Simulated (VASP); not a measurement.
Crystal: HfTaNO3.

```
Ta Hf O N
1.0
     3.52345    0.00000    0.00000
     0.00000    3.58959    0.00000
     0.00000    0.00000    5.29425
Ta Hf O N
1 1 3 1
Direct
  0.50000 0.50000 0.76067
  0.00000 0.00000 0.23807
  0.00000 0.50000 0.05921
  0.50000 0.00000 0.43836
  0.00000 0.50000 0.57461
  0.50000 0.00000 0.92908
```

The cell comes from a database or a generator and needn't be the stable form of this composition.

```yaml
Program: VASP 6.6.1
Task: relaxation of cell and atoms
Functional: LDA
Potentials_or_basis: VASP PAW LDA potentials, release 64 (Ta_pv, Hf_pv, O, N)
Cutoff: 600 eV
k_mesh: 8 × 8 × 4
Occupations: gaussian, width 0.02 eV
Spin: no spin polarisation
```

At the start: pressure -14.1 GPa; volume 11.16 Å³/atom.

Q: Where does the relaxation end?

A: Over 15 steps the energy falls by 32.1 meV/atom and the volume is 10.43 Å³/atom (-6.6 %); space group Pmm2 (No. 25, to 0.05 Å).

Step by step:
| step | energy change (eV) | largest force (eV/Å) | pressure (GPa) | volume (Å³) |
| --- | --- | --- | --- | --- |
| 1 | 0.0000 | 0.2124 | -14.07 | 66.96 |
| 2 | 0.4132 | 1.5407 | 34.15 | 57.90 |
| 3 | -0.1558 | 0.3021 | -0.61 | 63.68 |
| 4 | -0.1559 | 0.3174 | -0.19 | 63.59 |
| 5 | -0.1707 | 0.3126 | -0.14 | 63.32 |
| 6 | -0.1792 | 0.4642 | 0.19 | 62.80 |
| 7 | -0.1851 | 0.2387 | 0.16 | 62.69 |
| 8 | -0.1878 | 0.1644 | 0.16 | 62.55 |
| 9 | -0.1900 | 0.1242 | 0.06 | 62.57 |
| 10 | -0.1921 | 0.0495 | -0.11 | 62.61 |
| 11 | -0.1921 | 0.0381 | -0.14 | 62.62 |
| 12 | -0.1923 | 0.0227 | -0.02 | 62.59 |
| 13 | -0.1925 | 0.0244 | 0.33 | 62.51 |
| 14 | -0.1926 | 0.0184 | 0.25 | 62.53 |
| 15 | -0.1926 | 0.0142 | 0.06 | 62.56 |

Final structure:
```yaml
crystal:
  lattice:
    - [3.47993, 0.00000, 0.00000]
    - [0.00000, 3.51299, 0.00000]
    - [0.00000, 0.00000, 5.11739]
  atoms:
    - { symbol: Ta, position: [0.50000, 0.50000, 0.76063] }
    - { symbol: Hf, position: [0.00000, 0.00000, 0.24162] }
    - { symbol: O, position: [0.00000, 0.50000, 0.04960] }
    - { symbol: O, position: [0.50000, 0.00000, 0.44750] }
    - { symbol: O, position: [0.00000, 0.50000, 0.56315] }
    - { symbol: N, position: [0.50000, 0.00000, 0.93749] }
```

Run time: the LDA cell relaxation behind this (6 atoms in its input) needed 5.8 min (wall time) on 2 MPI ranks of AMD EPYC 9R14 (Zen 4). The command was `mpirun -np 2 vasp_std > vasp.out`. The host was shared with other jobs, which can slow a run.
